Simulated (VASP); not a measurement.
## AlSbPt6: convergence with the number of MPI ranks and smearing

A convergence test on AlSbPt6: the number of MPI ranks and smearing. The series runs use r2SCAN, on a cell relaxed with PBE. The number of MPI ranks tried: 1 ranks; 2 ranks; 4 ranks; 8 ranks. The smearing tried: ISMEAR = 0, SIGMA = 0.01; ISMEAR = 0, SIGMA = 0.05; ISMEAR = 0, SIGMA = 0.1; ISMEAR = 0, SIGMA = 0.2; ISMEAR = 0, SIGMA = 0.5; ISMEAR = 2, SIGMA = 0.01; ISMEAR = 2, SIGMA = 0.05; ISMEAR = 2, SIGMA = 0.1; ISMEAR = 2, SIGMA = 0.2; ISMEAR = 2, SIGMA = 0.5; ISMEAR = -5. The cell is invented: it takes the structure of a Materials Project entry for AlPt3 (space group 221 there), with some of its atoms replaced by other elements, volume scaled by an estimate. It may not be a known or stable phase.

Calculated with VASP 6.6.1; PBE; plane waves and PAW (Pt, Sb, Al), in the first sound run; inputs show where later runs differ.

### Step 1. Starting point

Before any relaxation, the start is as follows. It takes space group P4/mmm (No. 123, tetragonal). Conventional cell: a = 5.603 Å, b = 5.603 Å, c = 3.962 Å, α = 90.00°, β = 90.00°, γ = 90.00°. Nearest to Pt lie 2 Al at 2.80 Å and 2 Sb at 2.80 Å and 8 Pt at 2.80 Å. Nearest to Pt lie 8 Pt at 2.80 Å and 2 Sb at 2.80 Å and 2 Al at 2.80 Å. Nearest to Sb lie 12 Pt at 2.80 Å. Nearest to Al lie 12 Pt at 2.80 Å. It derives from AlPt3. it takes the structure of a Materials Project entry for AlPt3 (space group 221 there), with some of its atoms replaced by other elements, volume scaled by an estimate. Farther neighbours are not listed.

Coordinates:

```cif
data_structure
_symmetry_space_group_name_H-M 'P 1'
_symmetry_Int_Tables_number 1
_cell_length_a 5.6033
_cell_length_b 5.6033
_cell_length_c 3.9621
_cell_angle_alpha 90.000
_cell_angle_beta 90.000
_cell_angle_gamma 90.000
_cell_volume 124.40
loop_
_atom_site_label
_atom_site_type_symbol
_atom_site_fract_x
_atom_site_fract_y
_atom_site_fract_z
_atom_site_occupancy
Pt1 Pt 0.75000 0.75000 0.50000 1
Pt2 Pt 0.25000 0.25000 0.50000 1
Pt3 Pt 0.00000 0.50000 0.00000 1
Pt4 Pt 0.50000 0.00000 0.00000 1
Pt5 Pt 0.75000 0.25000 0.50000 1
Pt6 Pt 0.25000 0.75000 0.50000 1
Sb7 Sb 0.00000 0.00000 0.00000 1
Al8 Al 0.50000 0.50000 0.00000 1
```

### Step 2. Rough relaxation of the start cell

The start is only an estimate, so a cheap relaxation brings it near a minimum before any careful run. PBE, the usual starting point, adds the gradient of the density.

The input, INCAR:

```
SYSTEM = AlSbPt6
PREC = Normal
ENCUT = 400
EDIFF = 1E-05
NELM = 60
ISMEAR = -1
SIGMA = 0.05
LREAL = .FALSE.
ALGO = Fast
GGA = PE
NBANDS = 42
LORBIT = 11
LWAVE = .FALSE.
LCHARG = .FALSE.
KPAR = 4
NCORE = 2
IBRION = 2
NSW = 40
ISIF = 3
EDIFFG = -0.04
```

The input, POSCAR:

```
AlSbPt6
1.0
    5.6032960000      0.0000000000      0.0000000000
    0.0000000000      5.6032960000      0.0000000000
    0.0000000000      0.0000000000      3.9621280000
Pt Sb Al
6 1 1
Direct
    0.7500000000      0.7500000000      0.5000000000
    0.2500000000      0.2500000000      0.5000000000
    0.0000000000      0.5000000000      0.0000000000
    0.5000000000      0.0000000000      0.0000000000
    0.7500000000      0.2500000000      0.5000000000
    0.2500000000      0.7500000000      0.5000000000
    0.0000000000      0.0000000000      0.0000000000
    0.5000000000      0.5000000000      0.0000000000
```

The input, KPOINTS:

```
Automatic mesh
0
Gamma
3 3 4
0 0 0
```

Potentials, in the order of the species: Pt, Sb and Al (PBE family, release 64).

Started as:

```console
mpirun -np 8 vasp_std
```

The program printed:

```text
[banner, memory and clock lines left out]
running    8 mpi-ranks, on    1 nodes
 distrk:  each k-point on    2 cores,    4 groups
 distr:  one band on    2 cores,    1 groups

 POSCAR found type information on POSCAR PtSbAl
 POSCAR found :  3 types and       8 ions
 LDA part: xc-table for (Slater+PW92), standard interpolation
 POSCAR, INCAR and KPOINTS ok, starting setup
 FFT: planning ... GRIDC
 FFT: planning ... GRID_SOFT
 FFT: planning ... GRID
 WAVECAR not read
 entering main loop
       N       E                     dE             d eps       ncg     rms          rms(c)
DAV:   1     0.352246604606E+03    0.35225E+03   -0.28012E+04   756   0.122E+03
DAV:   2    -0.327214461942E+02   -0.38497E+03   -0.36572E+03   854   0.278E+02
DAV:   3    -0.496432183315E+02   -0.16922E+02   -0.16411E+02   892   0.542E+01
DAV:   4    -0.499635893442E+02   -0.32037E+00   -0.31928E+00   838   0.760E+00
DAV:   5    -0.499703410499E+02   -0.67517E-02   -0.67370E-02   898   0.112E+00    0.277E+01
RMM:   6    -0.480243360963E+02    0.19460E+01   -0.51574E+00   756   0.109E+01    0.144E+01
RMM:   7    -0.478209528651E+02    0.20338E+00   -0.94428E-01   756   0.370E+00    0.516E+00
RMM:   8    -0.478093264725E+02    0.11626E-01   -0.17053E-01   760   0.157E+00    0.101E+00
RMM:   9    -0.477998810402E+02    0.94454E-02   -0.46150E-02   756   0.910E-01    0.421E-01
RMM:  10    -0.477988313387E+02    0.10497E-02   -0.80054E-03   776   0.336E-01    0.225E-01
RMM:  11    -0.477988974177E+02   -0.66079E-04   -0.19626E-03   760   0.186E-01    0.608E-02
RMM:  12    -0.477989027749E+02   -0.53572E-05   -0.55894E-04   771   0.958E-02    0.336E-02
RMM:  13    -0.477989140989E+02   -0.11324E-04   -0.14458E-04   686   0.432E-02    0.187E-02
RMM:  14    -0.477989127419E+02    0.13571E-05   -0.33871E-05   509   0.241E-02
   1 F= -.47798913E+02 E0= -.47784056E+02  d E =-.477989E+02
 curvature:   0.00 expect dE= 0.000E+00 dE for cont linesearch  0.000E+00
 trial: gam= 0.00000 g(F)=  0.218E+00 g(S)=  0.533E+00 ort = 0.000E+00 (trialstep = 0.100E+01)
 search vector abs. value=  0.751E+00
 bond charge predicted
       N       E                     dE             d eps       ncg     rms          rms(c)
DAV:   1    -0.537649309801E+02   -0.59660E+01   -0.18388E+02   760   0.729E+01    0.162E+01
RMM:   2    -0.477246266896E+02    0.60403E+01   -0.22043E+01   756   0.235E+01    0.825E+00
RMM:   3    -0.476751474556E+02    0.49479E-01   -0.15253E+00   758   0.492E+00    0.520E+00
RMM:   4    -0.476504560958E+02    0.24691E-01   -0.46992E-01   758   0.250E+00    0.119E+00
RMM:   5    -0.476535609399E+02   -0.31048E-02   -0.69935E-02   762   0.101E+00    0.615E-01
RMM:   6    -0.476533119963E+02    0.24894E-03   -0.19076E-02   763   0.516E-01    0.318E-01
RMM:   7    -0.476531840596E+02    0.12794E-03   -0.43085E-03   771   0.278E-01    0.152E-01
RMM:   8    -0.476533079915E+02   -0.12393E-03   -0.14154E-03   771   0.153E-01    0.564E-02
RMM:   9    -0.476533252527E+02   -0.17261E-04   -0.36698E-04   765   0.823E-02    0.178E-02
RMM:  10    -0.476533364220E+02   -0.11169E-04   -0.10464E-04   677   0.345E-02    0.685E-03
RMM:  11    -0.476533376159E+02   -0.11940E-05   -0.16368E-05   449   0.155E-02
   2 F= -.47653338E+02 E0= -.47638625E+02  d E =0.145575E+00
[...]
3 F= -.47943051E+02 E0= -.47928434E+02  d E =-.144139E+00
[...]
4 F= -.48007666E+02 E0= -.47993191E+02  d E =-.646149E-01
[...]
5 F= -.48009674E+02 E0= -.47995565E+02  d E =-.666229E-01
[...]
6 F= -.48010411E+02 E0= -.47996502E+02  d E =-.736853E-03
[...]
7 F= -.48010415E+02 E0= -.47996483E+02  d E =-.741188E-03
[...]
8 F= -.48011091E+02 E0= -.47997378E+02  d E =-.675331E-03
 trial-energy change:   -0.000675  1 .order   -0.000639   -0.000794   -0.000484
 step:   1.2139(harm=  1.2139)  dis= 0.00285  next Energy=   -48.011432 (dE=-0.102E-02)
 bond charge predicted
       N       E                     dE             d eps       ncg     rms          rms(c)
DAV:   1    -0.480140876154E+02   -0.29954E-02   -0.33759E-01   764   0.267E+00    0.305E-01
RMM:   2    -0.480120883929E+02    0.19992E-02   -0.54749E-03   756   0.379E-01    0.162E-01
RMM:   3    -0.480117189972E+02    0.36940E-03   -0.16371E-03   757   0.180E-01    0.991E-02
RMM:   4    -0.480115519633E+02    0.16703E-03   -0.53958E-04   759   0.991E-02    0.478E-02
RMM:   5    -0.480115477407E+02    0.42225E-05   -0.13367E-04   732   0.433E-02    0.186E-02
RMM:   6    -0.480115497199E+02   -0.19792E-05   -0.23254E-05   470   0.175E-02
   9 F= -.48011550E+02 E0= -.47998289E+02  d E =-.113423E-02
 curvature:  -1.41 expect dE=-0.547E-03 dE for cont linesearch -0.144E-05
 trial: gam= 0.23601 g(F)=  0.239E-03 g(S)=  0.149E-03 ort = 0.630E-04 (trialstep = 0.622E+00)
 search vector abs. value=  0.634E-03
 reached required accuracy - stopping structural energy minimisation
```

Run time: 18 s. Hardware: 8 MPI ranks of AMD EPYC 7R43, shared host; peak memory 1.1 GiB; 2.3 min of CPU time.

Lines that name or quote the potential files are left out of all logs, and their timing lines are given in words.

From OUTCAR (step 2):

```text
ion  position               nearest neighbor table
   1  0.750  0.750  0.500-   3 2.80   4 2.80   7 2.80   8 2.80   3 2.80   4 2.80   7 2.80   8 2.80
                             5 2.80   6 2.80   5 2.80   6 2.80
   2  0.250  0.250  0.500-   3 2.80   4 2.80   7 2.80   8 2.80   3 2.80   4 2.80   7 2.80   8 2.80
                             5 2.80   6 2.80   6 2.80   5 2.80
   3  0.000  0.500  0.000-   1 2.80   2 2.80   5 2.80   6 2.80   1 2.80   2 2.80   5 2.80   6 2.80
                             7 2.80   8 2.80   7 2.80   8 2.80
   4  0.500  0.000  0.000-   1 2.80   2 2.80   5 2.80   6 2.80   1 2.80   2 2.80   5 2.80   6 2.80
                             7 2.80   8 2.80   8 2.80   7 2.80
   5  0.750  0.250  0.500-   3 2.80   4 2.80   7 2.80   8 2.80   3 2.80   4 2.80   7 2.80   8 2.80
                             1 2.80   2 2.80   1 2.80   2 2.80
   6  0.250  0.750  0.500-   3 2.80   4 2.80   7 2.80   8 2.80   3 2.80   4 2.80   7 2.80   8 2.80
                             1 2.80   2 2.80   2 2.80   1 2.80
   7  0.000  0.000  0.000-   1 2.80   2 2.80   5 2.80   6 2.80   1 2.80   2 2.80   5 2.80   6 2.80
                             3 2.80   4 2.80   3 2.80   4 2.80
   8  0.500  0.500  0.000-   1 2.80   2 2.80   5 2.80   6 2.80   1 2.80   2 2.80   5 2.80   6 2.80
                             3 2.80   4 2.80   4 2.80   3 2.80

  LATTYP: Found a simple tetragonal cell.
 ALAT       =     5.6032960000
 C/A-ratio  =     0.7071066744

 Subroutine GETGRP returns: Found 16 space group operations
 (whereof 16 operations were pure point group operations)

The static configuration has the point symmetry D_4h.

 Found      9 irreducible k-points:

   k-points           NKPTS =      9   k-points in BZ     NKDIM =      9   number of bands    NBANDS=     42

   dimension x,y,z NGX =    28 NGY =   28 NGZ =   20
   dimension x,y,z NGXF=    56 NGYF=   56 NGZF=   40

   ENCUT  =  400.0 eV  29.40 Ry    5.42 a.u.   9.14  9.14  6.46*2*pi/ulx,y,z

   NELECT =      68.0000    total number of electrons

 k-points in reciprocal lattice and weights: Automatic mesh
   0.00000000  0.00000000  0.00000000       0.028
   0.33333333  0.00000000  0.00000000       0.111
   0.33333333  0.33333333  0.00000000       0.111
   0.00000000  0.00000000  0.25000000       0.056
   0.33333333  0.00000000  0.25000000       0.222
   0.33333333  0.33333333  0.25000000       0.222
   0.00000000  0.00000000  0.50000000       0.028
   0.33333333  0.00000000  0.50000000       0.111
   0.33333333  0.33333333  0.50000000       0.111

 average (electrostatic) potential at core
       1 -63.0891       2 -63.0891       3 -63.0387       4 -63.0387       5 -63.0891
       6 -63.0891       7 -82.9634       8 -70.0241

 E-fermi :  11.1654

 k-point     1 :       0.0000    0.0000    0.0000
  band No.  band energies     occupation
    ...
     30       9.7166      2.00000
     31       9.8315      2.00000
     32       9.8563      2.00000
     33      10.7044      1.99980
     34      11.2047      0.62622
     35      11.2364      0.38907
     36      11.2364      0.38907
     37      12.0644      0.00000
     38      12.0644      0.00000
     39      13.4232      0.00000
    ...

 k-point     2 :       0.3333    0.0000    0.0000
  band No.  band energies     occupation
    ...
     30       9.8169      2.00000
     31       9.9760      2.00000
     32      10.0347      2.00000
     33      10.1467      2.00000
     34      10.8847      1.99273
     35      11.4031      0.01706
     36      12.1340      0.00000
     37      12.1890      0.00000
     38      12.4623      0.00000
     39      14.4273      0.00000
    ...

 k-point     3 :       0.3333    0.3333    0.0000
  band No.  band energies     occupation
    ...
     29       9.3165      2.00000
     30       9.4373      2.00000
     31       9.8344      2.00000
     32      10.0525      2.00000
     33      10.6811      1.99988
     34      11.2398      0.36807
     35      11.7117      0.00004
     36      12.8772      0.00000
     37      13.0810      0.00000
     38      13.5849      0.00000
    ...

  Total        0.0993419      0.0993419     -0.0703716      0.0000000      0.0000000      0.0000000
  in kB        1.2412987      1.2412987     -0.8793075      0.0000000      0.0000000      0.0000000
  external PRESSURE =       0.5344300 kB  Pullay stress =       0.0000000 kB

  energy-cutoff  :      400.00
  volume of cell :      128.22
      direct lattice vectors                 reciprocal lattice vectors
     5.667938883 -0.000000000  0.000000000     0.176430978  0.000000000  0.000000000
     0.000000000  5.667938883  0.000000000    -0.000000000  0.176430978  0.000000000
    -0.000000000 -0.000000000  3.991320793    -0.000000000  0.000000000  0.250543630

 POSITION                                       TOTAL-FORCE (eV/Angst)
 -----------------------------------------------------------------------------------
      4.20055      4.20055      1.99566         0.024889      0.024889      0.000000
      1.46739      1.46739      1.99566        -0.024889     -0.024889     -0.000000
      0.00000      2.83397      0.00000        -0.000000      0.000000      0.000000
      2.83397      0.00000      0.00000        -0.000000     -0.000000      0.000000
      4.20055      1.46739      1.99566         0.024889     -0.024889      0.000000
      1.46739      4.20055      1.99566        -0.024889      0.024889     -0.000000
      0.00000      0.00000      0.00000        -0.000000     -0.000000      0.000000
      2.83397      2.83397      0.00000        -0.000000      0.000000      0.000000
 -----------------------------------------------------------------------------------
    total drift:                                0.000000      0.000000      0.000000

  FREE ENERGIE OF THE ION-ELECTRON SYSTEM (eV)
  ---------------------------------------------------
  free  energy   TOTEN  =       -48.0115497199 eV

  energy  without entropy=      -47.9850276615  energy(sigma->0) =      -47.99828869

 reached required accuracy - stopping structural energy minimisation

 total charge
# of ion       s       p       d       tot
------------------------------------------
    1        0.616   0.557   8.139   9.311
    2        0.616   0.557   8.139   9.311
    3        0.613   0.553   8.145   9.311
    4        0.613   0.553   8.145   9.311
    5        0.616   0.557   8.139   9.311
    6        0.616   0.557   8.139   9.311
    7        1.123   1.048   0.126   2.297
    8        0.368   0.301   0.000   0.670
--------------------------------------------------
tot          5.179   4.682  48.972  58.833

[... 3 further parts left out ...]
```

CONTCAR:

```
AlSbPt6
   1.00000000000000
     5.6679388830981248   -0.0000000000000000    0.0000000000000000
     0.0000000000000000    5.6679388830981248    0.0000000000000000
    -0.0000000000000000   -0.0000000000000000    3.9913207925934366
  Pt              Sb              Al
     6     1     1
Direct
     0.7411068907407606    0.7411068907407606    0.5000000000000000
     0.2588931092592393    0.2588931092592393    0.5000000000000000
     0.0000000000000000    0.5000000000000000    0.0000000000000000
     0.5000000000000000    0.0000000000000000    0.0000000000000000
     0.7411068907407606    0.2588931092592393    0.5000000000000000
     0.2588931092592393    0.7411068907407606    0.5000000000000000
     0.0000000000000000    0.0000000000000000    0.0000000000000000
     0.5000000000000000    0.5000000000000000    0.0000000000000000
```

The k-mesh is coarse for a metal. This relaxation is a rough one on cheap settings, only to bring the start near its minimum. The run keeps the 16 symmetry operations of its start, so it cannot find a distortion of lower symmetry.

Step by step:

```
step  energy less that of the first step (eV)  largest force (eV/Å)  pressure (GPa)  volume (Å³)
   1                                   0.0000                1.0634            6.98       124.40
   2                                   0.1456                0.2927          -11.84       137.00
   3                                  -0.1441                0.6516           -1.94       129.33
   4                                  -0.2088                0.1260           -0.13       128.27
   5                                  -0.2108                0.0183            0.25       128.07
   6                                  -0.2115                0.0001           -0.39       128.45
   7                                  -0.2115                0.0097           -0.31       128.40
   8                                  -0.2122                0.0133           -0.16       128.33
   9                                  -0.2126                0.0352            0.05       128.22
```

```
conventional cell, symmetrised  before  after  change
                         a (Å)   5.603  5.668  +1.2 %
                         b (Å)   5.603  5.668  +1.2 %
                         c (Å)   3.962  3.991  +0.7 %
              volume (Å³/atom)   15.55  16.03  +3.1 %
```

The atoms that moved most (Å, as changes of fractional coordinates times the final cell):

```
atom      dx      dy     dz  length
 Pt1  -0.050  -0.050  0.000   0.071
 Pt5  -0.050   0.050  0.000   0.071
 Pt6   0.050  -0.050  0.000   0.071
 Pt2   0.050   0.050  0.000   0.071
```

Final coordinates:

```
Pt Sb Al
1.0
     5.66794    0.00000    0.00000
     0.00000    5.66794    0.00000
     0.00000    0.00000    3.99132
Pt Sb Al
6 1 1
Direct
  0.74111 0.74111 0.50000
  0.25889 0.25889 0.50000
  0.00000 0.50000 0.00000
  0.50000 0.00000 0.00000
  0.74111 0.25889 0.50000
  0.25889 0.74111 0.50000
  0.00000 0.00000 0.00000
  0.50000 0.50000 0.00000
```

Numbers from this step:

| Property | Result |
| --- | --- |
| electrons | 68 |
| bands | 42 |
| irreducible k-points | 9 |
| symmetry operations | 16 |
| free energy (TOTEN) | -48.01 eV |
| energy at zero smearing | -48.00 eV |
| Fermi energy | 11.17 eV |
| pressure | 0.05344 GPa |
| metallic | yes |
| SCF cycles over all ionic steps | 69 |

It ends with a largest force of 0.035 eV/Å and a pressure of 0.05 GPa.

[end of part 1 of 5]

[Lines on the potential files, build, host, timing and source positions are cut from VASP's logs without a mark.]

[Logs are printed without paths, hosts, clocks, repeated set-up lines and the standing remarks that a program may print on its own settings, such as how far it seeks lower states.]

[Hosts, paths, dates, database ids (printed as entryN), source tags and the programs' standing remarks are cut or masked in the printed files.]

[A measured line is paired with the nearest computed mode of its activity, which favours agreement.]

[In band tables of VASP the shares of atoms and orbitals are scaled to a sum of 1 inside the atoms' spheres.]
